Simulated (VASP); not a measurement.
Write the native input for VASP 6.6.1 that does the following.

```
Task                   : single point
Functional             : PBEsol
Dispersion             : D3(BJ)
Potentials or basis    : VASP PAW PBE potentials, release 64 (Ba_sv, Al)
Cutoff                 : 400 eV
k mesh                 : 1 × 1 × 1, shifted
Occupations            : fermi-dirac, width 0.1 eV
Spin                   : no spin polarisation
Dipole correction      : no
Further INCAR settings : ALGO = Normal; EDIFF = 1e-06; NBANDS = 25
```

The structure of BaAl2 lies in POSCAR:

```
BaAl2
1.0
    0.0000000000      4.2479240000      4.2479240000
    4.2479240000      0.0000000000      4.2479240000
    4.2479240000      4.2479240000      0.0000000000
Ba Al
2 4
Direct
    0.4881183138      0.5223653954      0.4728397919
    0.7552871709      0.7242807310      0.7392899449
    0.1649044333      0.1299513598      0.1672140321
    0.6348505764      0.1150639701      0.1213194963
    0.1526963524      0.5759051951      0.1363276509
    0.0480587694      0.1052853111      0.6888037545
```

One way to write it, as run:

INCAR

```
PREC = Accurate ; ENCUT = 400
EDIFF = 1E-6 ; ISMEAR = -1
SIGMA = 0.1 ; LREAL = False
LASPH = True ; NELM = 120
ALGO = Normal ; ISIF = 2
LWAVE = False ; LCHARG = False
GGA = PS ; IVDW = 12
NBANDS = 25 ; GGA_COMPAT = False
```

KPOINTS

```
Automatic mesh
0
Gamma
  1 1 1
  0.5 0.5 0.5
```

Potentials or basis: VASP PAW PBE potentials, release 64 (Ba_sv, Al).

The run is started by

```sh
$ cat potpaw_PBE.64/Ba_sv/POTCAR potpaw_PBE.64/Al/POTCAR > POTCAR
$ mpirun -np 1 vasp_std > vasp.out
```

Results of the run:

* Pressure: -1.3 GPa
* Largest force: 1.637 eV/Å
* Dispersion energy per atom: -0.324 eV

Caveat: the k points lie up to 1.28 Å⁻¹ apart, too coarse for converged energies and pressures of a metal; the PAW data sets were made with another functional, which shifts forces and pressure a little.

Wall time 9.1 s on 1 thread of Intel(R) Xeon(R) 6975P-C (Granite Rapids) (shared host), peak memory 0.23 GiB.
